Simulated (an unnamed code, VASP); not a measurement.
## Cross-check of TiTe2 between VASP and the unnamed code

Aim: how closely do two programs agree when they are given the same cell, functional and k mesh?

Calculated with the unnamed code; plane waves, with VASP 6.6.1 beside it; single point at PBE, band structure at PBE, spin-orbit coupling and single point at PBE, spin-orbit coupling.

## 1. The starting structure

The structure is trigonal, space group P-3m1 (No. 164). Conventional cell: a = 3.777 Å, b = 3.777 Å, c = 6.498 Å, α = 90.00°, β = 90.00°, γ = 120.00°. Nearest to Ti lie 6 Te at 2.77 Å. Nearest to Te lie 3 Ti at 2.77 Å. Farther neighbours and most contacts between anions are not listed.

Structure file:

```cif
data_structure
_symmetry_space_group_name_H-M 'P 1'
_symmetry_Int_Tables_number 1
_cell_length_a 3.7770
_cell_length_b 3.7770
_cell_length_c 6.4980
_cell_angle_alpha 90.000
_cell_angle_beta 90.000
_cell_angle_gamma 120.000
_cell_volume 80.28
loop_
_atom_site_label
_atom_site_type_symbol
_atom_site_fract_x
_atom_site_fract_y
_atom_site_fract_z
_atom_site_occupancy
Ti1 Ti 0.00000 0.00000 0.00000 1
Te2 Te 0.66667 0.33333 0.26280 1
Te3 Te 0.33333 0.66667 0.73720 1
```

## 2. The unnamed code: single point, PBE

The unnamed code runs on its default PAW (the set named soft_2) files.

A single point gives forces, pressure and levels at one fixed geometry, so differences don't come from the geometry; what else differs is listed under the comparison.

input.yaml

```yaml
crystal:
  lattice:
    - [3.777, 0.0, 0.0]
    - [-1.8885, 3.2709779501, 0.0]
    - [0.0, 0.0, 6.498]
  atoms:
    - { symbol: Ti, position: [0.0, 0.0, 0.0] }
    - { symbol: Te, position: [0.6666666667, 0.3333333333, 0.2628] }
    - { symbol: Te, position: [0.3333333333, 0.6666666667, 0.7372] }
hamiltonian:
  xc: pbe
  pseudopotentials: { kind: paw }
kpoints:
  mp_grid: { grid: [7, 7, 4] }
scf:
  occupations: { method: fermi_dirac, width: 0.05 }
  n_extra_bands: 4
output:
  forces: true
  stress: true
  eigenvalues: true
  write_density: true
  write_potential: true
  elf: true
  volumetric_format: npy
```

The run is started by

```bash
$ dft run input.yaml --threads 2 --pin off --max-ram 4608MiB --backend cpu --events-out ev --progress --plain --runs-dir out
```

Numbers of over 12 decimals in the logs are rounded to 6 here.

Log:

```text
scf.n_extra_bands = 4 over 22 filled bands (N_el = 44.0): the run solves 26 bands
Engine: dft, aarch64-unknown-linux-gnu
Pseudopotentials: kind: paw
Pseudopotential: Ti, paw, valence charge 12, recommended cutoff 420 eV (normal), Ti.paw
Pseudopotential: Te, paw, valence charge 16, recommended cutoff 420 eV (normal), Te.paw
Functional definition: PBE
  parameter kappa = 0.804
  parameter beta = 0.066725
  exchange = pbe_x(kappa = kappa, mu = beta*pi^2/3)
  correlation = pbe_c(beta = beta)
Crystal: 3 atoms, lattice volume = 80.279 Å³
Basis set: ecut = 420 eV, 1581 PW (Γ), exchange–correlation on 54×54×90 points (8 copies of the dense FFT grid, shifted against one another)
Bands: 26, of which v1, the nominal top of the filled ones, is band 22 counted from 1 (21 counted from 0)
Symmetry: 12 space group operations
Space group: P-3m1 (ITA 164), of the structure as read, at distance tolerance 4.3e-5 Å
k-points: 28 of 196
Non-local potential: Ti, projectors of the file, l = 0: 3, l = 1: 2, l = 2: 3, l = 3: 1
Non-local potential: Te, projectors of the file, l = 0: 2, l = 1: 2, l = 2: 2, l = 3: 2
PAW form: soft (Blöchl's): semilocal exchange-correlation on the pseudo side does not see the compensation charge
PAW one-centre angular grid: Ti, 590 points (default); XC on 64 Gauss nodes
PAW one-centre angular grid: Te, 590 points (default); XC on 64 Gauss nodes
Initial density: superposition of atomic densities (neutral atoms: chi_scale 0, normalization atom), corrected by the library's trained network
Initial wavefunctions: pseudopotential atomic-orbital guess
Functional: x = pbe(κ = 0.804, μ = 0.219515), c = pbe(β = 0.066725)
SCF iter   1: F=—  HF=-16461.683738 eV  |F-HF|=—  |Δ(HF+E_count)|=         —  Δρ=3.09e-3  dr2=1.25e-2  ethr=1.77e-3  ⟨swp⟩=6.0  Hψ=3250  notcnv=0
preconditioner: auto → LDOS  [metal: Δε(μ)=0.104 eV  Ē_g=5.996 eV  σ=0.050 eV  W_gap=0.44  n_scr=22 (ndim 8)  ℏωp=16.6 eV  f_vac=0.014  D(μ)=1.25/eV (n_scr^D=2)  β→1.0]
SCF iter   2: F=—  HF=-16461.684504 eV  |F-HF|=—  |Δ(HF+E_count)|=   7.66e-4  Δρ=3.66e-3  dr2=2.02e-2  ethr=2.83e-5  ⟨swp⟩=2.0  Hψ=1651  notcnv=0
SCF iter   3: F=—  HF=-16461.682086 eV  |F-HF|=—  |Δ(HF+E_count)|=   2.42e-3  Δρ=6.60e-4  dr2=7.52e-4  ethr=2.83e-5  ⟨swp⟩=2.4  Hψ=1077  notcnv=0
SCF iter   4: F=—  HF=-16461.682031 eV  |F-HF|=—  |Δ(HF+E_count)|=   5.53e-5  Δρ=1.38e-4  dr2=3.01e-5  ethr=1.71e-6  ⟨swp⟩=2.0  Hψ=829  notcnv=0
SCF iter   5: F=—  HF=-16461.682010 eV  |F-HF|=—  |Δ(HF+E_count)|=   2.10e-5  Δρ=4.15e-5  dr2=2.97e-6  ethr=6.85e-8  ⟨swp⟩=2.0  Hψ=1313  notcnv=0
SCF iter   6: F=-16461.682010 eV  HF=-16461.682010 eV  |F-HF|=5.89e-8  |Δ(HF+E_count)|=   1.65e-7  Δρ=1.04e-5  dr2=4.37e-8  ethr=2.27e-10  ⟨swp⟩=7.6  Hψ=5252  notcnv=0
SCF 1 converged in 6 iterations: F = -16461.682010 eV  dr2 = 4.37e-8
  greatest PAW one-centre occupation: 0.999 electrons in one spin orbital (limit 2), on the Ti atom at site 0 (counted from 0), in its partial waves of l = 0
SCF converged after 6 iterations
Free energy (F): -16461.682010 eV
Harris-Foulkes:  -16461.682010 eV  (|F-HF|=5.89e-8)
Internal energy: -16461.671157 eV  (E = F + TS)
E sigma→0 (E₀):  -16461.676583 eV
Entropy (-TS):   -0.010853 eV (-3.618 meV/atom)
Fermi energy:    10.250536 eV
--- Per-component energies (eV) ---
  E_band       = -668.391656
  E_kinetic    = 633.172202
  E_local      = -3434.157814  (includes V_loc(G=0)·N_el)
  E_nonlocal   = -611.954084
  E_hartree    = 2003.355005
  E_xc         = -346.531428
  E_vxc        = -330.931313  (∫ρ·V_xc dr)
  E_paw        = -10372.613124  (= ΣΔE_a)
  E_vpaw       = -931.236980  (= ΣTr[D̂ρ^β])
  E_aug_tail   = -0.000223  (compensation charges beyond the density's cutoff)
  E_ewald      = -4332.941691
  E_smearing   = -0.010853  (= −TS)
  E_closure    = -0.000000  (closes the sum)
  Σ components = -16461.682010   (vs F -16461.682010, Δ=0.00e0)
--- Forces (eV/Å), atoms counted from 1 ---
  atom   1  Ti     0.00000000     0.00000000     0.00000000
  atom   2  Te     0.00000000     0.00000000    -0.01191904
  atom   3  Te    -0.00000000    -0.00000000     0.01191904
  max |Σ_I F_I| component: 7.89e-31 eV/Å
--- Stress (GPa, compression-positive) ---
        0.779245       0.000000      -0.000000
       -0.000000       0.779245      -0.000000
       -0.000000       0.000000       1.092705
  P = ⅓ Tr σ = 0.8837 GPa (8.837 kbar)
--- Band table (eV; the first three rows and the last of 28) ---
  k-point 0: bands = [... 18 lower, 8.5958, 10.6225, 10.6719, 10.6719, 10.8384, 11.3394, 11.3394, 13.3288]
  k-point 1: bands = [... 18 lower, 8.6307, 9.2515, 10.6661, 10.6661, 11.1723, 11.1723, 11.2183, 13.5498]
  k-point 2: bands = [... 18 lower, 8.6678, 8.6678, 10.6613, 10.6613, 11.0222, 11.0222, 11.2923, 13.7597]
  k-point 27: bands = [... 18 lower, 7.0685, 7.3123, 8.5104, 8.6323, 11.0980, 11.1901, 11.5165, 12.8701]
```

Wall time 4.5 s (2 threads of Arm Neoverse N1, shared host); peak memory 0.37 GiB.

In the SCF lines HF is the Harris–Foulkes energy and dr2 the Hartree energy of the density residual, in eV; the loop may stop once dr2 is under the threshold and the program's other checks hold. Hψ counts applications of the Hamiltonian.

The run ends at a pressure of 0.88 GPa, with forces up to 0.012 eV/Å.

## 3. VASP: single point, PBE

The same cell, functional, mesh and smearing now go to VASP, with its own data sets and cutoff.

Lines of VASP's logs that name or quote its potential files are left out.

INCAR

```
SYSTEM = TiTe2
PREC = Accurate
ENCUT = 400
EDIFF = 1E-06
NELM = 100
ISMEAR = -1
SIGMA = 0.05
LREAL = .FALSE.
ALGO = Normal
GGA = PE
NBANDS = 18
LASPH = .TRUE.
LORBIT = 11
LWAVE = .FALSE.
LCHARG = .FALSE.
KPAR = 4
ISIF = 2
```

POSCAR

```
TiTe2
1.0
    3.7770000000      0.0000000000      0.0000000000
   -1.8885000000      3.2709779501      0.0000000000
    0.0000000000      0.0000000000      6.4980000000
Ti Te
1 2
Direct
    0.0000000000      0.0000000000      0.0000000000
    0.6666666667      0.3333333333      0.2628000000
    0.3333333333      0.6666666667      0.7372000000
```

KPOINTS

```
Automatic mesh
0
Gamma
7 7 4
0 0 0
```

Potentials, in the order of the species: Ti_sv and Te (PBE family, release 64).

The run is started by

```bash
$ mpirun -np 4 vasp_std
```

Log:

```text
[banner, memory and clock lines left out]
running    4 mpi-ranks, on    1 nodes
 distrk:  each k-point on    1 cores,    4 groups
 distr:  one band on    1 cores,    1 groups

 POSCAR found type information on POSCAR TiTe
 POSCAR found :  2 types and       3 ions
 LDA part: xc-table for (Slater+PW92), standard interpolation
 POSCAR, INCAR and KPOINTS ok, starting setup
 FFT: planning ... GRIDC
 FFT: planning ... GRID_SOFT
 FFT: planning ... GRID
 WAVECAR not read
 entering main loop
       N       E                     dE             d eps       ncg     rms          rms(c)
DAV:   1     0.159222172433E+03    0.15922E+03   -0.95038E+03  1008   0.103E+03
DAV:   2    -0.477870215525E+01   -0.16400E+03   -0.16040E+03  1110   0.279E+02
DAV:   3    -0.180520465379E+02   -0.13273E+02   -0.13006E+02  1542   0.778E+01
DAV:   4    -0.184388785548E+02   -0.38683E+00   -0.38605E+00  1272   0.127E+01
DAV:   5    -0.184550452732E+02   -0.16167E-01   -0.16163E-01  1568   0.248E+00    0.121E+01
DAV:   6    -0.186366151270E+02   -0.18157E+00   -0.40119E+01  1148   0.395E+01    0.147E+01
DAV:   7    -0.164659123247E+02    0.21707E+01   -0.32559E+01  1266   0.340E+01    0.552E+00
DAV:   8    -0.162156131273E+02    0.25030E+00   -0.14339E+00  1142   0.848E+00    0.178E+00
DAV:   9    -0.162357648809E+02   -0.20152E-01   -0.33165E-01  1340   0.372E+00    0.165E+00
DAV:  10    -0.162144905522E+02    0.21274E-01   -0.28037E-01  1234   0.381E+00    0.823E-01
DAV:  11    -0.162122020086E+02    0.22885E-02   -0.28971E-02  1186   0.131E+00    0.403E-01
DAV:  12    -0.162120590142E+02    0.14299E-03   -0.32979E-03  1180   0.433E-01    0.261E-01
DAV:  13    -0.162119726257E+02    0.86389E-04   -0.33531E-04  1216   0.144E-01    0.570E-02
DAV:  14    -0.162119742475E+02   -0.16218E-05   -0.12979E-05  1212   0.268E-02    0.427E-02
DAV:  15    -0.162119673003E+02    0.69473E-05   -0.30955E-05  1228   0.421E-02    0.664E-03
DAV:  16    -0.162119673094E+02   -0.91318E-08   -0.81407E-07   654   0.649E-03
   1 F= -.16211967E+02 E0= -.16206584E+02  d E =-.107675E-01
```

OUTCAR, selected parts (step 3):

```text
ion  position               nearest neighbor table
   1  0.000  0.000  0.000-   2 2.77   3 2.77   2 2.77   3 2.77   2 2.77   3 2.77
   2  0.667  0.333  0.263-   1 2.77   1 2.77   1 2.77
   3  0.333  0.667  0.737-   1 2.77   1 2.77   1 2.77

  LATTYP: Found a hexagonal cell.
 ALAT       =     3.7770000000
 C/A-ratio  =     1.7204130262

 Subroutine GETGRP returns: Found 12 space group operations
 (whereof 12 operations were pure point group operations)

The static configuration has the point symmetry D_3d.

 Found     28 irreducible k-points:

   k-points           NKPTS =     28   k-points in BZ     NKDIM =     28   number of bands    NBANDS=     18

   dimension x,y,z NGX =    28 NGY =   28 NGZ =   42
   dimension x,y,z NGXF=    56 NGYF=   56 NGZF=   84

   ENCUT  =  400.0 eV  29.40 Ry    5.42 a.u.   6.16  6.16 10.60*2*pi/ulx,y,z

   NELECT =      24.0000    total number of electrons

 k-points in reciprocal lattice and weights: Automatic mesh
   0.00000000  0.00000000  0.00000000       0.005
   0.14285714  0.00000000  0.00000000       0.031
   0.28571429  0.00000000  0.00000000       0.031
   0.42857143  0.00000000  0.00000000       0.031
   0.14285714  0.14285714  0.00000000       0.031
   0.28571429  0.14285714  0.00000000       0.061
   0.42857143  0.14285714  0.00000000       0.031
   0.28571429  0.28571429  0.00000000       0.031
   0.00000000  0.00000000  0.25000000       0.010
[...]
0.42857143  0.14285714  0.50000000       0.031
   0.28571429  0.28571429  0.50000000       0.031

 average (electrostatic) potential at core
       1 -74.7407       2 -87.3512       3 -87.3512

 E-fermi :   6.7988

 k-point     1 :       0.0000    0.0000    0.0000
  band No.  band energies     occupation
    ...
      5      -5.5794      2.00000
      6      -4.0785      2.00000
      7       1.6017      2.00000
      8       5.1418      2.00000
      9       5.1418      2.00000
     10       7.1699      0.00119
     11       7.2161      0.00047
     12       7.2161      0.00047
     13       7.3953      0.00001
     14       7.8918      0.00000
    ...

 k-point     2 :       0.1429    0.0000    0.0000
  band No.  band energies     occupation
    ...
      7       1.8758      2.00000
      8       4.6193      2.00000
      9       5.1691      2.00000
     10       5.9364      2.00000
     11       6.6734      1.84932
     12       7.0844      0.00659
     13       7.1400      0.00217
     14       7.8567      0.00000
     15       8.1023      0.00000
     16       9.5379      0.00000
    ...

 k-point     3 :       0.2857    0.0000    0.0000
  band No.  band energies     occupation
    ...
      8       3.4109      2.00000
      9       4.0877      2.00000
     10       5.1732      2.00000
     11       5.9361      2.00000
     12       6.0316      2.00000
     13       6.9752      0.05704
     14       8.0363      0.00000
     15       8.0800      0.00000
     16       9.7556      0.00000
     17      10.0010      0.00000
    ...

  Total        0.3190283      0.3190283      0.4851703     -0.0000000      0.0000000      0.0000000
  in kB        6.3670087      6.3670087      9.6827885     -0.0000000      0.0000000      0.0000000
  external PRESSURE =       7.4722687 kB  Pullay stress =       0.0000000 kB

  energy-cutoff  :      400.00
  volume of cell :       80.28
      direct lattice vectors                 reciprocal lattice vectors
     3.777000000  0.000000000  0.000000000     0.264760392  0.152859484  0.000000000
    -1.888500000  3.270977950  0.000000000     0.000000000  0.305718967  0.000000000
     0.000000000  0.000000000  6.498000000     0.000000000  0.000000000  0.153893506

 POSITION                                       TOTAL-FORCE (eV/Angst)
 -----------------------------------------------------------------------------------
      0.00000      0.00000      0.00000        -0.000000      0.000000      0.000000
      1.88850      1.09033      1.70767         0.000000      0.000000      0.000953
     -0.00000      2.18065      4.79033        -0.000000      0.000000     -0.000953
 -----------------------------------------------------------------------------------
    total drift:                                0.000000     -0.000000     -0.000000

  FREE ENERGIE OF THE ION-ELECTRON SYSTEM (eV)
  ---------------------------------------------------
  free  energy   TOTEN  =       -16.2119673094 eV

  energy  without entropy=      -16.2011997954  energy(sigma->0) =      -16.20658355

 total charge
# of ion       s       p       d       tot
------------------------------------------
    1        2.165   6.121   1.872  10.158
    2        1.383   1.997   0.038   3.417
    3        1.383   1.997   0.038   3.417
--------------------------------------------------
tot          4.930  10.115   1.948  16.993

[... 3 further parts left out ...]
```

This run has no spin polarisation, although Ti can carry a moment.

## 4. Comparison

Known differences besides the PAW data sets themselves: the data sets hold 44 valence electrons in the unnamed code (default PAW (the set named soft_2) files) and 24 in VASP; the cutoff is 420 eV in the unnamed code and 400 eV in VASP. Total energies have different zeros and are not compared.

The two programs side by side:

```csv
quantity,unnamed code,VASP,difference
pressure (GPa),0.88,0.75,+0.14
```

At this near-relaxed geometry the largest component of a force difference is 13 meV/Å.

## 5. The unnamed code: band structure, PBE, spin-orbit coupling

The same path points are solved in both programs, so levels can be compared one by one.

input.yaml

```yaml
crystal:
  lattice:
    - [3.777, 0.0, 0.0]
    - [-1.8885, 3.2709779501, 0.0]
    - [0.0, 0.0, 6.498]
  atoms:
    - { symbol: Ti, position: [0.0, 0.0, 0.0] }
    - { symbol: Te, position: [0.6666666667, 0.3333333333, 0.2628] }
    - { symbol: Te, position: [0.3333333333, 0.6666666667, 0.7372] }
hamiltonian:
  xc: pbe
  pseudopotentials: { kind: paw_fr }
magnetization:
  noncollinear: true
  spin_orbit: true
kpoints:
  mp_grid: { grid: [8, 8, 4] }
  band_path:
    path:
      - [0.0, 0.0, 0.0]
      - [0.13333, 0.0, 0.0]
      - [0.3, 0.0, 0.0]
      - [0.46667, 0.0, 0.0]
      - [0.46667, 0.06667, 0.0]
      - [0.41111, 0.17778, 0.0]
      - [0.35556, 0.28889, 0.0]
      - [0.28889, 0.28889, 0.0]
      - [0.17778, 0.17778, 0.0]
      - [0.06667, 0.06667, 0.0]
      - [0.0, 0.0, 0.03333]
      - [0.0, 0.0, 0.2]
      - [0.0, 0.0, 0.36667]
      - [0.0, 0.0, 0.5]
      - [0.16667, 0.0, 0.5]
      - [0.3, 0.0, 0.5]
      - [0.46667, 0.0, 0.5]
      - [0.46667, 0.06667, 0.5]
      - [0.41111, 0.17778, 0.5]
      - [0.35556, 0.28889, 0.5]
      - [0.28889, 0.28889, 0.5]
      - [0.17778, 0.17778, 0.5]
      - [0.06667, 0.06667, 0.5]
      - [0.5, 0.0, 0.46667]
      - [0.5, 0.0, 0.3]
      - [0.5, 0.0, 0.13333]
      - [0.33333, 0.33333, 0.0]
      - [0.33333, 0.33333, 0.16667]
      - [0.33333, 0.33333, 0.33333]
      - [0.33333, 0.33333, 0.5]
    npoints: 1
scf:
  occupations: { method: fermi_dirac, width: 0.05 }
  n_extra_bands: 14
output:
  forces: true
  stress: true
  eigenvalues: true
```

The run is started by

```bash
$ dft run input.yaml --threads 2 --pin off --max-ram 4608MiB --backend cpu --events-out ev --progress --plain --runs-dir out
```

Log:

```text
[...]
non-collinear run that drives no moment, with spin-orbit: no starting moment large enough to seed its density (crystal.atoms[].spin), no starting occupations that ask for one, no magnetisation constraint and no magnetic field, so the semilocal B_xc is pinned to zero
Crystal: 3 atoms, lattice volume = 80.279 Å³
[...]
k-point 1: bands = [... 40 lower, 10.6599, 10.6599, 10.6640, 10.6640, 10.7997, 10.7997, 11.2915, 11.2915, ... 10 higher]
  k-point 2: bands = [... 40 lower, 10.6588, 10.6588, 10.6588, 10.6588, 10.6823, 10.6823, 11.2903, 11.2903, ... 10 higher]
  k-point 34: bands = [... 40 lower, 8.4695, 8.4695, 8.7460, 8.7460, 10.9736, 10.9736, 11.3686, 11.3686, ... 10 higher]
[key lines of the parts left out:]
SCF converged after 11 iterations
Magnetization: |M| = 0.0000 μB,  M = (+0.0000, +0.0000, +0.0000) μB
Free energy (F): -16467.189525 eV
Fermi energy:    10.270285 eV
P = ⅓ Tr σ = 0.9987 GPa (9.987 kbar)
```

Wall time 59 s (2 threads); peak memory 0.67 GiB; 1.9 min of CPU time.

[end of part 1 of 2]

[Lines on the potential files, build, host, timing and source positions are cut from VASP's logs without a mark.]

[Logs are printed without paths, hosts, clocks, repeated set-up lines and the standing remarks that a program may print on its own settings, such as how far it seeks lower states.]

[Hosts, paths, dates, database ids (printed as entryN), source tags and the programs' standing remarks are cut or masked in the printed files.]
